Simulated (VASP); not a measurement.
# BiRh (P6_3/mmc) in VASP: a series of runs, part 2 of 3

VASP 6.6.1.

## (3) Single point, r2SCAN

This run uses another cell than the first one, of 21.47 Å³/atom.

Input file POSCAR:

```
BiRh
1.0
    4.1594634428      0.0000000000      0.0000000000
   -2.0797317214      3.6022010076      0.0000000000
    0.0000000000      0.0000000000      5.7321449600
Bi Rh
2 2
Direct
    0.3333333333      0.6666666667      0.2500000000
    0.6666666667      0.3333333333      0.7500000000
    0.0000000000      0.0000000000      0.0000000000
    0.0000000000      0.0000000000      0.5000000000
```

Input file INCAR.step1:

```
SYSTEM = BiRh
PREC = Accurate ; ENCUT = 520
ISMEAR = -1 ; SIGMA = 0.1
LREAL = .False. ; LASPH = .True.
NELM = 60 ; NBANDS = 38
GGA = PE ; ALGO = Normal
EDIFF = 1E-4 ; LWAVE = .True.
LCHARG = .False.
```

Input file INCAR.step2:

```
SYSTEM = BiRh
PREC = Accurate ; ENCUT = 520
EDIFF = 1E-6 ; ISMEAR = -1
SIGMA = 0.1 ; LREAL = .False.
LASPH = .True. ; NELM = 60
ALGO = Normal ; ISIF = 2
LWAVE = .False. ; LCHARG = .True.
METAGGA = R2SCAN ; LMIXTAU = .True.
LELF = .True. ; LVHAR = .True.
NBANDS = 38 ; ISTART = 1
```

Input file KPOINTS:

```
regular mesh
0
Gamma
  9 9 6
  0 0 0
```

Potentials or basis: VASP PAW PBE potentials, release 64 (Bi_d, Rh_pv).

Run with:

```
cat potpaw_PBE.64/Bi_d/POTCAR potpaw_PBE.64/Rh_pv/POTCAR > POTCAR
cp INCAR.step1 INCAR
mpirun -np 1 vasp_std > vasp.out
cp INCAR.step2 INCAR
mpirun -np 1 vasp_std > vasp.out
```

OUTCAR:

```text
SYSTEM = BiRh
   PREC = Accurate
   ENCUT = 520
   EDIFF = 1E-6
   ISMEAR = -1
   LREAL = .False.
   LASPH = .True.
   NELM = 60
   ISIF = 2
   METAGGA = R2SCAN
   ISTART = 1

 ion  position               nearest neighbor table
   1  0.333  0.667  0.250-   3 2.80   4 2.80   3 2.80   4 2.80   3 2.80   4 2.80   2 3.74   2 3.74
                             2 3.74   2 3.74   2 3.74   2 3.74
   2  0.667  0.333  0.750-   3 2.80   4 2.80   3 2.80   4 2.80   3 2.80   4 2.80   1 3.74   1 3.74
                             1 3.74   1 3.74   1 3.74   1 3.74
   3  0.000  0.000  0.000-   1 2.80   2 2.80   2 2.80   1 2.80   2 2.80   1 2.80   4 2.87   4 2.87

   4  0.000  0.000  0.500-   1 2.80   2 2.80   2 2.80   1 2.80   2 2.80   1 2.80   3 2.87   3 2.87

  LATTYP: Found a hexagonal cell.
 ALAT       =     4.1594634428
 C/A-ratio  =     1.3780972086

  Lattice vectors:

 A1 = (   4.1594634428,   0.0000000000,   0.0000000000)
 A2 = (  -2.0797317214,   3.6022010076,   0.0000000000)
 A3 = (   0.0000000000,   0.0000000000,   5.7321449600)

Analysis of symmetry for initial positions (statically):
=====================================================================
 Subroutine PRICEL returns:
 Original cell was already a primitive cell.

 Routine SETGRP: Setting up the symmetry group for a
 hexagonal supercell.

 Subroutine GETGRP returns: Found 24 space group operations
 (whereof 12 operations were pure point group operations)
 out of a pool of 24 trial point group operations.

The static configuration has the point symmetry D_3d.
 The point group associated with its full space group is D_6h.

Analysis of symmetry for dynamics (positions and initial velocities):
=====================================================================
 Subroutine PRICEL returns:
 Original cell was already a primitive cell.

 Routine SETGRP: Setting up the symmetry group for a
 hexagonal supercell.

 Subroutine GETGRP returns: Found 24 space group operations
 (whereof 12 operations were pure point group operations)
 out of a pool of 24 trial point group operations.

The dynamic configuration has the point symmetry D_3d.
 The point group associated with its full space group is D_6h.

 Subroutine INISYM returns: Found 24 space group operations
 (whereof 12 operations are pure point group operations),
 and found     1 'primitive' translations

----------------------------------------------------------------------------------------

                                     Primitive cell

  volume of cell :      85.8860

  direct lattice vectors                    reciprocal lattice vectors
     4.159463443  0.000000000  0.000000000     0.240415624  0.138804025  0.000000000
    -2.079731721  3.602201008  0.000000000     0.000000000  0.277608051  0.000000000
     0.000000000  0.000000000  5.732144960     0.000000000  0.000000000  0.174454765

  length of vectors
     4.159463443  4.159463443  5.732144960     0.277608051  0.277608051  0.174454765

  position of ions in fractional coordinates (direct lattice)
     0.333333333  0.666666667  0.250000000
     0.666666667  0.333333333  0.750000000
     0.000000000  0.000000000  0.000000000
     0.000000000  0.000000000  0.500000000

  ion indices of the primitive-cell ions
   primitive index   ion index
                 1           1
                 2           2
                 3           3
                 4           4

----------------------------------------------------------------------------------------

 KPOINTS: regular mesh

Automatic generation of k-mesh.
 Grid dimensions read from file:
 generate k-points for:    9    9    6

 Generating k-lattice:

  Cartesian coordinates                     Fractional coordinates (reciprocal lattice)
     0.026712847  0.015422669  0.000000000     0.111111111  0.000000000  0.000000000
     0.000000000  0.030845339  0.000000000     0.000000000  0.111111111  0.000000000
     0.000000000  0.000000000  0.029075794     0.000000000  0.000000000  0.166666667

  Length of vectors
     0.030845339  0.030845339  0.029075794

  Shift w.r.t. Gamma in fractional coordinates (k-lattice)
     0.000000000  0.000000000  0.000000000

 Subroutine IBZKPT returns following result:
 ===========================================

 Found     48 irreducible k-points:

 Following reciprocal coordinates:
            Coordinates               Weight
  0.000000  0.000000  0.000000      1.000000
  0.111111  0.000000  0.000000      6.000000
  0.222222  0.000000  0.000000      6.000000
  0.333333  0.000000  0.000000      6.000000
  0.444444  0.000000  0.000000      6.000000
  0.111111  0.111111  0.000000      6.000000
[... 16 lines left out ...]
  0.333333  0.222222  0.166667     24.000000
  0.333333  0.333333  0.166667      4.000000
 [... further k-points ...]
   k-points           NKPTS =     48   k-points in BZ     NKDIM =     48   number of bands    NBANDS=     38
   number of dos      NEDOS =    301   number of ions     NIONS =      4
   total plane-waves  NPLWV =  49152
   dimension x,y,z NGX =    32 NGY =   32 NGZ =   48
   dimension x,y,z NGXF=    64 NGYF=   64 NGZF=   96
   ions per type =               2   2
   NGX,Y,Z   is equivalent  to a cutoff of  12.79, 12.79, 13.92 a.u.
   NGXF,Y,Z  is equivalent  to a cutoff of  25.58, 25.58, 27.84 a.u.
 SYSTEM =  BiRh
   PREC   = accura    normal or accurate (medium, high low for compatibility)
   ISTART =      1    job   : 0-new  1-cont  2-samecut
   ICHARG =      0    charge: 1-file 2-atom 10-const
   ISPIN  =      1    spin polarized calculation?
   LNONCOLLINEAR =      F non collinear calculations
   LSORBIT =      F    spin-orbit coupling
   LASPH  =      T    aspherical Exc in radial PAW
   ENCUT  =  520.0 eV  38.22 Ry    6.18 a.u.   7.73  7.73 10.66*2*pi/ulx,y,z
   NELM   =     60;   NELMIN=  2; NELMDL=  0     # of ELM steps
   EDIFF  = 0.1E-05   stopping-criterion for ELM
   LREAL  =      F    real-space projection
[... 7 lines left out ...]
   TEBEG  =    0.0;   TEEND  =   0.0 temperature during run
   PSTRESS=    0.0 pullay stress
   NELECT =      60.0000    total number of electrons
   NUPDOWN=      -1.0000    fix difference up-down
   EMIN   =  10.00;   EMAX   =-10.00  energy-range for DOS
   EFERMI =   0.00;   METHOD = LEGACY
   ISMEAR =    -1;   SIGMA  =   0.10  broadening in eV -4-tet -1-fermi 0-gaus
   EFERMI_NEDOS =   21; number of points for ismear=-14 and -15
   IALGO  =     38    algorithm
   IMIX   =      4    mixing-type and parameters
     AMIX     =   0.40;   BMIX     =  1.00
     AMIX_MAG =   1.60;   BMIX_MAG =  1.00
  volume/ion in A,a.u.               =      21.47       144.90
  Fermi-wavevector in a.u.,A,eV,Ry     =   1.452617  2.745048 28.709599  2.110096
  Thomas-Fermi vector in A             =   2.569978
   LORBIT       =      0    0 simple, 1 ext, 2 COOP (PROOUT), +10 PAW based schemes
   METAGGA = R2SCAN    functional components
   LHFCALC =     F    Hartree Fock is set to
   AEXX    =    0.0000 exact exchange contribution
   IVDW    =     0    specifies the selected vdW correction
   LEPSILON=     F    determine dielectric tensor
   LRPA    =     F    only Hartree local field effects (RPA)
 non-spin polarized calculation
  energy-cutoff  :      520.00
  volume of cell :       85.89
 maximum number of plane-waves:      2350
 NGX is ok and might be reduce to    32
   NGX = 15   NGY = 15   NGZ = 21

 number of electron      59.9999993 magnetization

 Free energy of the ion-electron system (eV)
  ---------------------------------------------------
  ext. energy  EPLUGINS =         0.00000000
  ---------------------------------------------------
  free energy    TOTEN  =      -166.04186841 eV

  energy without entropy =     -165.96315551  energy(sigma->0) =     -166.00251196

 E-fermi :   9.2512     XC(G=0): -12.5104

 val. band max:        9.2285801792   @ k =   0.2222   0.1111   0.1667
 cond. band min:       9.2520341309   @ k =   0.3333   0.0000   0.1667
 fundamental gap:      0.0234539517
 Fermi energy:         9.2511931937

 k-point     1 :       0.0000    0.0000    0.0000
  band No.  band energies     occupation
      1     -38.2660      2.00000
      2     -38.0742      2.00000
      3     -38.0742      2.00000
      4     -38.0508      2.00000
      5     -38.0508      2.00000
      6     -38.0385      2.00000
[... 30 lines left out ...]
     37      16.3415      0.00000
     38      16.3415      0.00000
[... 941 lines left out ...]
     37      18.9544      0.00000
     38      18.9544      0.00000

 [... further k-points ...]

------------------------ aborting loop because EDIFF is reached ----------------------------------------

  FORCE on cell =-STRESS in cart. coord.  units (eV):
  Direction    XX          YY          ZZ          XY          YZ          ZX
  --------------------------------------------------------------------------------------
  -------------------------------------------------------------------------------------
  Total       -1.0642349     -1.0642349     -1.1419259      0.0000000      0.0000000     -0.0000000
  in kB      -19.8529780    -19.8529780    -21.3022794      0.0000000      0.0000000     -0.0000000
  external PRESSURE =     -20.3360784 kB  Pullay stress =       0.0000000 kB

 VOLUME and BASIS-vectors are now :
 -----------------------------------------------------------------------------
  energy-cutoff  :      520.00
  volume of cell :       85.89
      direct lattice vectors                 reciprocal lattice vectors
     4.159463443  0.000000000  0.000000000     0.240415624  0.138804025  0.000000000
    -2.079731721  3.602201008  0.000000000     0.000000000  0.277608051  0.000000000
     0.000000000  0.000000000  5.732144960     0.000000000  0.000000000  0.174454765

 POSITION                                       TOTAL-FORCE (eV/Angst)
 -----------------------------------------------------------------------------------
     -0.00000      2.40147      1.43304        -0.000000     -0.000000      0.000000
      2.07973      1.20073      4.29911         0.000000      0.000000      0.000000
      0.00000      0.00000      0.00000        -0.000000      0.000000      0.000000
      0.00000      0.00000      2.86607        -0.000000      0.000000      0.000000
 -----------------------------------------------------------------------------------
    total drift:                               -0.000000      0.000000      0.000000

  FREE ENERGIE OF THE ION-ELECTRON SYSTEM (eV)
  ---------------------------------------------------
  free  energy   TOTEN  =      -166.0418684100 eV

  energy  without entropy=     -165.9631555130  energy(sigma->0) =     -166.00251196
```

It took 3.8 min on 1 thread of Intel Xeon 6975P-C (Granite Rapids), shared host; peak memory 0.3 GiB.

Results:

| Quantity | Value |
| --- | --- |
| Free energy | -166.0419 eV |
| Pressure | -2.0 GPa |
| Band gap on the k mesh | zero (bands 30 and 31 overlap by 2.66 eV) |

Levels at points of the mesh, in eV from the Fermi level:
```tsv
k point	band 27	band 28	band 29	band 30	band 31	band 32	band 33	band 34
(0.00, 0.00, 0.00)	-1.00	-1.00	1.27	1.27	1.34	3.30	3.73	4.49
(0.00, 0.00, 0.50)	-2.07	-2.07	-0.25	-0.25	3.37	3.37	3.37	3.37
```

Caveat: the PAW data sets were made with another functional, which shifts forces and pressure a little; spin-orbit coupling is left out, which moves the levels of the heavy elements.

## (4) Single point, r2SCAN

This run uses another cell than the first one, of 21.89 Å³/atom.

Input file POSCAR:

```
BiRh
1.0
    4.1864737020      0.0000000000      0.0000000000
   -2.0932368510      3.6255925782      0.0000000000
    0.0000000000      0.0000000000      5.7693677200
Bi Rh
2 2
Direct
    0.3333333333      0.6666666667      0.2500000000
    0.6666666667      0.3333333333      0.7500000000
    0.0000000000      0.0000000000      0.0000000000
    0.0000000000      0.0000000000      0.5000000000
```

Input file INCAR.step1:

```
SYSTEM = BiRh
PREC     = Accurate       ! precision mode
ENCUT    = 520            ! plane-wave cutoff, eV
ISMEAR   = -1             ! smearing method
SIGMA    = 0.1            ! smearing width, eV
LREAL    = .False.        ! projectors in reciprocal space
LASPH    = .True.         ! aspherical terms in the spheres
NELM     = 100            ! most SCF steps
NBANDS   = 38             ! bands
GGA      = PE             ! functional
ALGO     = Normal         ! electronic algorithm
EDIFF    = 1E-4           ! SCF threshold, eV
LWAVE    = .True.         ! write WAVECAR
LCHARG   = .False.        ! write CHGCAR
```

Input file INCAR.step2:

```
SYSTEM = BiRh
PREC     = Accurate       ! precision mode
ENCUT    = 520            ! plane-wave cutoff, eV
EDIFF    = 1E-7           ! SCF threshold, eV
ISMEAR   = -1             ! smearing method
SIGMA    = 0.1            ! smearing width, eV
LREAL    = .False.        ! projectors in reciprocal space
LASPH    = .True.         ! aspherical terms in the spheres
NELM     = 100            ! most SCF steps
ALGO     = Normal         ! electronic algorithm
ISIF     = 2              ! what is computed and relaxed
LWAVE    = .False.        ! write WAVECAR
LCHARG   = .False.        ! write CHGCAR
METAGGA  = R2SCAN         ! meta-GGA
LMIXTAU  = .True.       
NBANDS   = 38             ! bands
ISTART   = 1
```

KPOINTS is that of step 3.

Run with:

```
cat potpaw_PBE.64/Bi_d/POTCAR potpaw_PBE.64/Rh_pv/POTCAR > POTCAR
cp INCAR.step1 INCAR
mpirun -np 1 vasp_std > vasp.out
cp INCAR.step2 INCAR
mpirun -np 1 vasp_std > vasp.out
```

Run time: 4 min. Hardware: 1 thread of Intel Xeon 6975P-C (Granite Rapids), shared host; peak memory 0.31 GiB.

The run converged. Its results:

| Property | Result |
| --- | --- |
| Free energy | -166.0100 eV |
| Pressure | -4.2 GPa |
| Band gap on the k mesh | zero (bands 30 and 31 overlap by 2.59 eV) |

Stress tensor (GPa, compression positive):
```
-4.08  0.00  0.00
 0.00 -4.08  0.00
 0.00  0.00 -4.33
```

Levels at points of the mesh, in eV from the Fermi level:
```tsv
k point	band 26	band 27	band 28	band 29	band 30	band 31	band 32	band 33	band 34	band 35
(0.00, 0.00, 0.00)	-1.93	-0.97	-0.97	1.24	1.24	1.31	3.23	3.72	4.39	4.39
(0.00, 0.00, 0.50)	-1.99	-1.99	-1.99	-0.27	-0.27	3.30	3.30	3.30	3.30	6.12
```

Caveat: the cell stands under tension; the PAW data sets were made with another functional, which shifts forces and pressure a little; spin-orbit coupling is left out, which moves the levels of the heavy elements.

(Continued in part 3 of 3.)

The gap in the log of VASP goes by the Fermi energy; the results here count the filled bands.